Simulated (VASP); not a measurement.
**SnSe2: molecular dynamics**

How do the atoms of SnSe2 move at these temperatures? The start is a cell from a database of measured crystal structures.

Calculated with VASP 6.6.1; PBE; plane waves and PAW (Sn, Se).

## 1. Set-up

Symmetry: P-3m1, No. 164, trigonal system. Conventional cell: a = 3.811 Å, b = 3.811 Å, c = 6.136 Å, α = 90.00°, β = 90.00°, γ = 120.00°. Sn has 6 Se at 2.68 Å nearest. Se has 3 Sn at 2.68 Å nearest. Farther neighbours and most contacts between anions are not listed.

## 2. Relax the host

The later steps need the crystal at this functional's own lattice; a raised cutoff keeps the stress reliable while the cell changes.

The input, INCAR:

```
SYSTEM = SnSe2
PREC = Accurate
ENCUT = 350
EDIFF = 1E-06
NELM = 120
ISMEAR = 0
SIGMA = 0.1
LREAL = .FALSE.
ALGO = Normal
GGA = PE
NBANDS = 14
LORBIT = 11
LWAVE = .FALSE.
LCHARG = .FALSE.
KPAR = 4
LASPH = .TRUE.
IBRION = 2
NSW = 40
ISIF = 3
EDIFFG = -0.02
POTIM = 0.4
```

The input, POSCAR:

```
SnSe2
1.0
    3.8110000000      0.0000000000      0.0000000000
   -1.9055000000      3.3004228138      0.0000000000
    0.0000000000      0.0000000000      6.1360000000
Sn Se
1 2
Direct
    0.0000000000      0.0000000000      0.0000000000
    0.6666666667      0.3333333333      0.7510000000
    0.3333333333      0.6666666667      0.2490000000
```

The input, KPOINTS:

```
Automatic mesh
0
Gamma
6 6 3
0 0 0
```

Potentials, in the order of the species: Sn and Se (PBE family, release 64).

Started as:

```console
mpirun -np 4 vasp_std
```

Output:

```text
[banner, memory and clock lines left out]
running    4 mpi-ranks, on    1 nodes
 distrk:  each k-point on    1 cores,    4 groups
 distr:  one band on    1 cores,    1 groups

 POSCAR found type information on POSCAR SnSe
 POSCAR found :  2 types and       3 ions
 LDA part: xc-table for (Slater+PW92), standard interpolation
 POSCAR, INCAR and KPOINTS ok, starting setup
 FFT: planning ... GRIDC
 FFT: planning ... GRID_SOFT
 FFT: planning ... GRID
 WAVECAR not read
 entering main loop
       N       E                     dE             d eps       ncg     rms          rms(c)
DAV:   1     0.484212210704E+02    0.48421E+02   -0.48028E+03   476   0.664E+02
DAV:   2    -0.864328251078E+01   -0.57065E+02   -0.52610E+02   606   0.129E+02
DAV:   3    -0.120593643248E+02   -0.34161E+01   -0.33875E+01   596   0.344E+01
DAV:   4    -0.120862755533E+02   -0.26911E-01   -0.26902E-01   560   0.363E+00
DAV:   5    -0.120865159886E+02   -0.24044E-03   -0.24043E-03   632   0.333E-01    0.530E+00
DAV:   6    -0.118154311966E+02    0.27108E+00   -0.25270E-01   536   0.294E+00    0.333E+00
DAV:   7    -0.117657815955E+02    0.49650E-01   -0.15020E-01   566   0.202E+00    0.990E-01
DAV:   8    -0.117622150597E+02    0.35665E-02   -0.60998E-03   542   0.575E-01    0.231E-01
DAV:   9    -0.117624575486E+02   -0.24249E-03   -0.14817E-03   578   0.249E-01    0.722E-02
DAV:  10    -0.117624645742E+02   -0.70257E-05   -0.56623E-05   620   0.488E-02    0.263E-02
DAV:  11    -0.117624908713E+02   -0.26297E-04   -0.27483E-05   530   0.351E-02    0.896E-03
DAV:  12    -0.117624921032E+02   -0.12319E-05   -0.16886E-06   586   0.921E-03    0.338E-03
DAV:  13    -0.117624924447E+02   -0.34147E-06   -0.11479E-06   498   0.687E-03
   1 F= -.11762492E+02 E0= -.11762492E+02  d E =-.117625E+02
 curvature:   0.00 expect dE= 0.000E+00 dE for cont linesearch  0.000E+00
 trial: gam= 0.00000 g(F)=  0.448E-01 g(S)=  0.281E+00 ort = 0.000E+00 (trialstep = 0.100E+01)
 search vector abs. value=  0.326E+00
 bond charge predicted
       N       E                     dE             d eps       ncg     rms          rms(c)
DAV:   1    -0.122445777639E+02   -0.48209E+00   -0.93361E+00   476   0.169E+01    0.308E+00
DAV:   2    -0.119375522661E+02    0.30703E+00   -0.44397E-01   506   0.397E+00    0.144E+00
DAV:   3    -0.118470237994E+02    0.90528E-01   -0.23961E-01   536   0.248E+00    0.380E-01
DAV:   4    -0.118428750666E+02    0.41487E-02   -0.60224E-03   596   0.521E-01    0.240E-01
DAV:   5    -0.118423871908E+02    0.48788E-03   -0.20035E-03   548   0.256E-01    0.116E-01
DAV:   6    -0.118424502748E+02   -0.63084E-04   -0.99818E-05   584   0.583E-02    0.478E-02
DAV:   7    -0.118424705355E+02   -0.20261E-04   -0.30861E-05   536   0.348E-02    0.554E-03
DAV:   8    -0.118424726764E+02   -0.21409E-05   -0.24382E-06   624   0.100E-02    0.380E-03
DAV:   9    -0.118424733450E+02   -0.66862E-06   -0.56544E-07   460   0.453E-03
   2 F= -.11842473E+02 E0= -.11842473E+02  d E =-.799809E-01
[... from here on, the cycles between the ionic steps are left out ...]
   3 F= -.11865683E+02 E0= -.11865683E+02  d E =-.103191E+00
   4 F= -.11867191E+02 E0= -.11867191E+02  d E =-.150788E-02
   5 F= -.11870633E+02 E0= -.11870633E+02  d E =-.495010E-02
   6 F= -.11872695E+02 E0= -.11872695E+02  d E =-.701212E-02
   7 F= -.11873693E+02 E0= -.11873693E+02  d E =-.998212E-03
   8 F= -.11876437E+02 E0= -.11876437E+02  d E =-.374156E-02
   9 F= -.11880836E+02 E0= -.11880836E+02  d E =-.814132E-02
  10 F= -.11885866E+02 E0= -.11885866E+02  d E =-.131708E-01
  11 F= -.11882550E+02 E0= -.11882550E+02  d E =-.985450E-02
  12 F= -.11886222E+02 E0= -.11886222E+02  d E =-.135272E-01
  13 F= -.11886868E+02 E0= -.11886868E+02  d E =-.645459E-03
 trial-energy change:   -0.000645  1 .order   -0.000772   -0.005788    0.004244
 step:   0.7706(harm=  0.7963)  dis= 0.00947  next Energy=   -11.887816 (dE=-0.159E-02)
 bond charge predicted
       N       E                     dE             d eps       ncg     rms          rms(c)
DAV:   1    -0.118951584370E+02   -0.82912E-02   -0.31562E-01   476   0.301E+00    0.392E-01
DAV:   2    -0.118899198627E+02    0.52386E-02   -0.13338E-02   554   0.666E-01    0.194E-01
DAV:   3    -0.118878471378E+02    0.20727E-02   -0.49124E-03   536   0.363E-01    0.684E-02
DAV:   4    -0.118878015875E+02    0.45550E-04   -0.18639E-04   572   0.837E-02    0.500E-02
DAV:   5    -0.118878028853E+02   -0.12978E-05   -0.45387E-05   524   0.413E-02    0.102E-02
DAV:   6    -0.118878050475E+02   -0.21622E-05   -0.38898E-06   572   0.116E-02    0.342E-03
DAV:   7    -0.118878057703E+02   -0.72276E-06   -0.76287E-07   410   0.528E-03
  14 F= -.11887806E+02 E0= -.11887806E+02  d E =-.158334E-02
 curvature:  -2.20 expect dE=-0.193E-03 dE for cont linesearch -0.287E-06
 trial: gam=-0.01429 g(F)=  0.196E-04 g(S)=  0.683E-04 ort = 0.551E-04 (trialstep = 0.126E+01)
 search vector abs. value=  0.910E-04
 reached required accuracy - stopping structural energy minimisation
```

Wall time 23 s (4 MPI ranks of AMD EPYC 9R45, shared host); peak memory 0.57 GiB.

The logs omit lines about the potential files and the build; timing stands in the text.

From OUTCAR (step 2):

```text
ion  position               nearest neighbor table
   1  0.000  0.000  0.000-   2 2.68   3 2.68   3 2.68   2 2.68   2 2.68   3 2.68
   2  0.667  0.333  0.751-   1 2.68   1 2.68   1 2.68
   3  0.333  0.667  0.249-   1 2.68   1 2.68   1 2.68

  LATTYP: Found a hexagonal cell.
 ALAT       =     3.8110000000
 C/A-ratio  =     1.6100760955

 Subroutine GETGRP returns: Found 12 space group operations
 (whereof 12 operations were pure point group operations)

The static configuration has the point symmetry D_3d.

 Found     17 irreducible k-points:

   k-points           NKPTS =     17   k-points in BZ     NKDIM =     17   number of bands    NBANDS=     14

   dimension x,y,z NGX =    24 NGY =   24 NGZ =   40
   dimension x,y,z NGXF=    48 NGYF=   48 NGZF=   80

   ENCUT  =  350.0 eV  25.72 Ry    5.07 a.u.   5.81  5.81  9.36*2*pi/ulx,y,z

   NELECT =      16.0000    total number of electrons

 k-points in reciprocal lattice and weights: Automatic mesh
   0.00000000  0.00000000  0.00000000       0.009
   0.16666667 -0.00000000  0.00000000       0.056
   0.33333333 -0.00000000  0.00000000       0.056
   0.50000000  0.00000000  0.00000000       0.028
   0.16666667  0.16666667  0.00000000       0.056
   0.33333333  0.16666667  0.00000000       0.111
   0.33333333  0.33333333  0.00000000       0.019
   0.00000000  0.00000000  0.33333333       0.019
   0.16666667 -0.00000000  0.33333333       0.056
[...]
-0.16666667  0.50000000  0.33333333       0.111
   0.33333333  0.33333333  0.33333333       0.037

 average (electrostatic) potential at core
       1 -47.3487       2 -55.6474       3 -55.6474

 E-fermi :   2.0730

 k-point     1 :       0.0000    0.0000    0.0000
  band No.  band energies     occupation
    ...
      4       1.2007      2.00000
      5       1.2289      2.00000
      6       1.2289      2.00000
      7       1.5787      2.00000
      8       1.5787      2.00000
      9       2.8025      0.00000
     10       4.7747      0.00000
     11       6.2840      0.00000
     12       6.2840      0.00000
     13       8.8596      0.00000
    ...

 k-point     2 :       0.1667   -0.0000    0.0000
  band No.  band energies     occupation
    ...
      4      -0.4916      2.00000
      5       0.4455      2.00000
      6       0.5590      2.00000
      7       1.2744      2.00000
      8       1.7010      2.00000
      9       3.7961      0.00000
     10       5.3950      0.00000
     11       6.4886      0.00000
     12       6.7761      0.00000
     13       9.0182      0.00000
    ...

 k-point     3 :       0.3333   -0.0000    0.0000
  band No.  band energies     occupation
    ...
      4      -1.9429      2.00000
      5      -0.6145      2.00000
      6      -0.1975      2.00000
      7       1.1973      2.00000
      8       1.5369      2.00000
      9       3.0621      0.00000
     10       5.6976      0.00000
     11       7.2548      0.00000
     12       7.4655      0.00000
     13       8.0863      0.00000
    ...

  Total       -0.0340687     -0.0340687      0.0546490     -0.0000000      0.0000000      0.0000000
  in kB       -0.5992747     -0.5992747      0.9612846     -0.0000000      0.0000000      0.0000000
  external PRESSURE =      -0.0790883 kB  Pullay stress =       0.0000000 kB

  energy-cutoff  :      350.00
  volume of cell :       91.08
      direct lattice vectors                 reciprocal lattice vectors
     3.875156433 -0.000000000 -0.000000000     0.258054099  0.148987603 -0.000000000
    -1.937578216  3.355983914  0.000000000     0.000000000  0.297975207  0.000000000
     0.000000000 -0.000000000  7.003766141    -0.000000000 -0.000000000  0.142780324

 POSITION                                       TOTAL-FORCE (eV/Angst)
 -----------------------------------------------------------------------------------
     -0.00000      0.00000      0.00000         0.000000     -0.000000      0.000000
      1.93758      1.11866      5.41428        -0.000000      0.000000     -0.015918
     -0.00000      2.23732      1.58949         0.000000     -0.000000      0.015918
 -----------------------------------------------------------------------------------
    total drift:                                0.000000     -0.000000     -0.000000

  FREE ENERGIE OF THE ION-ELECTRON SYSTEM (eV)
  ---------------------------------------------------
  free  energy   TOTEN  =       -11.8878057703 eV

  energy  without entropy=      -11.8878057623  energy(sigma->0) =      -11.88780577

 reached required accuracy - stopping structural energy minimisation

 total charge
# of ion       s       p       d       tot
------------------------------------------
    1        1.272   1.462   0.295   3.029
    2        1.483   2.297   0.023   3.804
    3        1.483   2.297   0.023   3.804
--------------------------------------------------
tot          4.238   6.056   0.341  10.636

[... 3 further parts left out ...]
```

CONTCAR:

```
SnSe2
   1.00000000000000
     3.8751564325642431   -0.0000000000000001   -0.0000000000000000
    -1.9375782162821216    3.3559839142157353    0.0000000000000002
     0.0000000000000000   -0.0000000000000000    7.0037661405720648
  Sn              Se
     1     2
Direct
     0.0000000000000000    0.0000000000000000    0.0000000000000000
     0.6666666667000030    0.3333333332999970    0.7730520109528655
     0.3333333332999970    0.6666666667000030    0.2269479890471347
```

The gap is read on the k-mesh alone, so it is an upper bound where the band edges lie off the mesh. After so large a change of volume the plane waves of the start cell no longer fit, so the final stress carries a basis-set error. The data set Sn keeps the semicore shell frozen, which is cheaper and a little less accurate. The run keeps the 12 symmetry operations of its start, so it cannot find a distortion of lower symmetry.

Step by step:

| step | energy less that of the first step (eV) | largest force (eV/Å) | pressure (GPa) | volume (Å³) |
| --- | --- | --- | --- | --- |
| 1 | 0.0000 | 0.7617 | 5.56 | 77.18 |
| 2 | -0.0800 | 0.4335 | -2.04 | 85.43 |
| 3 | -0.1032 | 0.0845 | 0.05 | 82.58 |
| 4 | -0.1047 | 0.0933 | 0.06 | 82.69 |
| 5 | -0.1081 | 0.1191 | 0.10 | 83.04 |
| 6 | -0.1102 | 0.1731 | 0.21 | 83.71 |
| 7 | -0.1112 | 0.1651 | 0.21 | 83.90 |
| 8 | -0.1139 | 0.1430 | 0.21 | 84.45 |
| 9 | -0.1183 | 0.0971 | 0.22 | 85.57 |
| 10 | -0.1234 | 0.0008 | 0.33 | 87.82 |
| 11 | -0.1201 | 0.2218 | 0.75 | 92.34 |
| 12 | -0.1237 | 0.1052 | 0.54 | 89.65 |
| 13 | -0.1244 | 0.0549 | -0.42 | 92.23 |
| 14 | -0.1253 | 0.0159 | -0.01 | 91.08 |

| cell as run | before | after | change |
| --- | --- | --- | --- |
| a (Å) | 3.811 | 3.875 | +1.7 % |
| b (Å) | 3.811 | 3.875 | +1.7 % |
| c (Å) | 6.136 | 7.004 | +14.1 % |
| volume (Å³/atom) | 25.73 | 30.36 | +18.0 % |

The atoms that moved most (Å, as changes of fractional coordinates times the final cell):

| atom | dx | dy | dz | length |
| --- | --- | --- | --- | --- |
| Se2 | 0.000 | 0.000 | 0.154 | 0.154 |
| Se3 | 0.000 | 0.000 | -0.154 | 0.154 |

Final coordinates:

```cif
data_structure
_symmetry_space_group_name_H-M 'P 1'
_symmetry_Int_Tables_number 1
_cell_length_a 3.8752
_cell_length_b 3.8752
_cell_length_c 7.0038
_cell_angle_alpha 90.000
_cell_angle_beta 90.000
_cell_angle_gamma 120.000
_cell_volume 91.08
loop_
_atom_site_label
_atom_site_type_symbol
_atom_site_fract_x
_atom_site_fract_y
_atom_site_fract_z
_atom_site_occupancy
Sn1 Sn 0.00000 0.00000 0.00000 1
Se2 Se 0.66667 0.33333 0.77305 1
Se3 Se 0.33333 0.66667 0.22695 1
```

A gap read on the k-mesh alone can miss the band edges.

Numbers from this step:

```
electronic cycles                               : 110
electrons                                       : 16
free energy (TOTEN)                             : -11.89 eV
Fermi energy                                    : 2.073 eV
labelled metallic, from the levels on this mesh : no
gap on the k-mesh                               : 0.7405 eV
least direct gap on the k-mesh                  : 1.088 eV
```

The run ended after 14 ionic steps, 0.125 eV below its first step, once forces and stress met EDIFFG = -0.02.

An edge changed by 14 % against the database cell. Without a dispersion term, weakly bound directions of a crystal swell by this much or more.

## 3. Relax the host again, on a new basis

The volume changed by more than 5 %, so the plane waves of the start no longer fit; a second relaxation removes that error.

Changes to INCAR since step 2:

```diff
@@ -17,3 +17,3 @@
 IBRION = 2
-NSW = 40
+NSW = 30
 ISIF = 3
```

The input, POSCAR:

```
SnSe2
1.0
    3.8751564326      0.0000000000      0.0000000000
   -1.9375782163      3.3559839142      0.0000000000
    0.0000000000      0.0000000000      7.0037661406
Sn Se
1 2
Direct
    0.0000000000      0.0000000000      0.0000000000
    0.6666666667      0.3333333333      0.7730520110
    0.3333333333      0.6666666667      0.2269479890
```

KPOINTS is that of step 2.

Started as:

```console
mpirun -np 4 vasp_std
```

Output:

```text
[... set-up lines as in an earlier step ...]
 entering main loop
       N       E                     dE             d eps       ncg     rms          rms(c)
DAV:   1     0.503896276197E+02    0.50390E+02   -0.46669E+03   476   0.651E+02
DAV:   2    -0.844243542597E+01   -0.58832E+02   -0.54849E+02   642   0.130E+02
DAV:   3    -0.121640857287E+02   -0.37217E+01   -0.36990E+01   584   0.352E+01
DAV:   4    -0.121982236219E+02   -0.34138E-01   -0.34133E-01   578   0.404E+00
DAV:   5    -0.121985790458E+02   -0.35542E-03   -0.35541E-03   614   0.406E-01    0.473E+00
DAV:   6    -0.119305172820E+02    0.26806E+00   -0.26696E-01   578   0.300E+00    0.296E+00
DAV:   7    -0.118922298887E+02    0.38287E-01   -0.13702E-01   536   0.188E+00    0.960E-01
DAV:   8    -0.118888585536E+02    0.33713E-02   -0.62497E-03   608   0.582E-01    0.207E-01
DAV:   9    -0.118891469779E+02   -0.28842E-03   -0.13777E-03   584   0.251E-01    0.684E-02
DAV:  10    -0.118891672202E+02   -0.20242E-04   -0.57723E-05   650   0.497E-02    0.311E-02
DAV:  11    -0.118891989677E+02   -0.31748E-04   -0.32607E-05   542   0.377E-02    0.114E-02
DAV:  12    -0.118892002395E+02   -0.12717E-05   -0.21587E-06   646   0.982E-03    0.371E-03
DAV:  13    -0.118892012382E+02   -0.99871E-06   -0.19103E-06   516   0.887E-03
   1 F= -.11889201E+02 E0= -.11889201E+02  d E =-.118892E+02
 curvature:   0.00 expect dE= 0.000E+00 dE for cont linesearch  0.000E+00
 trial: gam= 0.00000 g(F)=  0.176E-04 g(S)=  0.800E-04 ort = 0.000E+00 (trialstep = 0.100E+01)
 search vector abs. value=  0.975E-04
 reached required accuracy - stopping structural energy minimisation
```

It took 3.2 s on 4 MPI ranks; peak memory 0.57 GiB.

Parts of OUTCAR (step 3):

```text
  LATTYP: Found a hexagonal cell.
 ALAT       =     3.8751564326
 C/A-ratio  =     1.8073505579

The static configuration has the point symmetry D_3d.

 Found     17 irreducible k-points:

   dimension x,y,z NGX =    24 NGY =   24 NGZ =   48
   dimension x,y,z NGXF=    48 NGYF=   48 NGZF=   96

   ENCUT  =  350.0 eV  25.72 Ry    5.07 a.u.   5.91  5.91 10.68*2*pi/ulx,y,z

   NELECT =      16.0000    total number of electrons

 E-fermi :   2.0729

 k-point     1 :       0.0000    0.0000    0.0000
  band No.  band energies     occupation
    ...
      4       1.2006      2.00000
      5       1.2288      2.00000
      6       1.2288      2.00000
      7       1.5786      2.00000
      8       1.5786      2.00000
      9       2.8024      0.00000
     10       4.7746      0.00000
     11       6.2838      0.00000
     12       6.2838      0.00000
     13       8.8587      0.00000
    ...

 k-point     2 :       0.1667   -0.0000    0.0000
  band No.  band energies     occupation
    ...
      4      -0.4917      2.00000
      5       0.4454      2.00000
      6       0.5589      2.00000
      7       1.2743      2.00000
      8       1.7009      2.00000
      9       3.7960      0.00000
     10       5.3948      0.00000
     11       6.4884      0.00000
     12       6.7759      0.00000
     13       9.0179      0.00000
    ...

  Total       -0.0396171     -0.0396171      0.0554614     -0.0000000      0.0000000      0.0000000
  in kB       -0.6968715     -0.6968715      0.9755745     -0.0000000      0.0000000      0.0000000
  external PRESSURE =      -0.1393895 kB  Pullay stress =       0.0000000 kB

  energy-cutoff  :      350.00
  volume of cell :       91.08
      direct lattice vectors                 reciprocal lattice vectors
     3.875156433  0.000000000  0.000000000     0.258054099  0.148987603  0.000000000
    -1.937578216  3.355983914  0.000000000     0.000000000  0.297975207  0.000000000
     0.000000000  0.000000000  7.003766141     0.000000000  0.000000000  0.142780324

 POSITION                                       TOTAL-FORCE (eV/Angst)
 -----------------------------------------------------------------------------------
      0.00000      0.00000      0.00000         0.000000      0.000000      0.000000
      1.93758      1.11866      5.41428         0.000000     -0.000000     -0.015092
     -0.00000      2.23732      1.58949        -0.000000      0.000000      0.015092
 -----------------------------------------------------------------------------------
    total drift:                               -0.000000      0.000000     -0.000000

  FREE ENERGIE OF THE ION-ELECTRON SYSTEM (eV)
  ---------------------------------------------------
  free  energy   TOTEN  =       -11.8892012382 eV

  energy  without entropy=      -11.8892012302  energy(sigma->0) =      -11.88920123

 total charge
# of ion       s       p       d       tot
------------------------------------------
    1        1.272   1.462   0.295   3.029
    2        1.483   2.298   0.023   3.804
    3        1.483   2.298   0.023   3.804
--------------------------------------------------
tot          4.238   6.058   0.341  10.637

[... 3 parts as in an earlier step ...]

[... 7 further parts left out ...]
```

Little changed from the start: no atom moved by 0.005 Å and no cell edge by 0.1 %.

This step gave:

```
electronic cycles : 13
```

The start already met the threshold, so nothing moved.

(Part 1 of 5 ends here.)

[Lines on the potential files, build, host, timing and source positions are cut from VASP's logs without a mark.]

[Logs are printed without paths, hosts, clocks, repeated set-up lines and the standing remarks that a program may print on its own settings, such as how far it seeks lower states.]

[Hosts, paths, dates, database ids (printed as entryN), source tags and the programs' standing remarks are cut or masked in the printed files.]

[Runs that stopped without an error message from VASP are left out.]
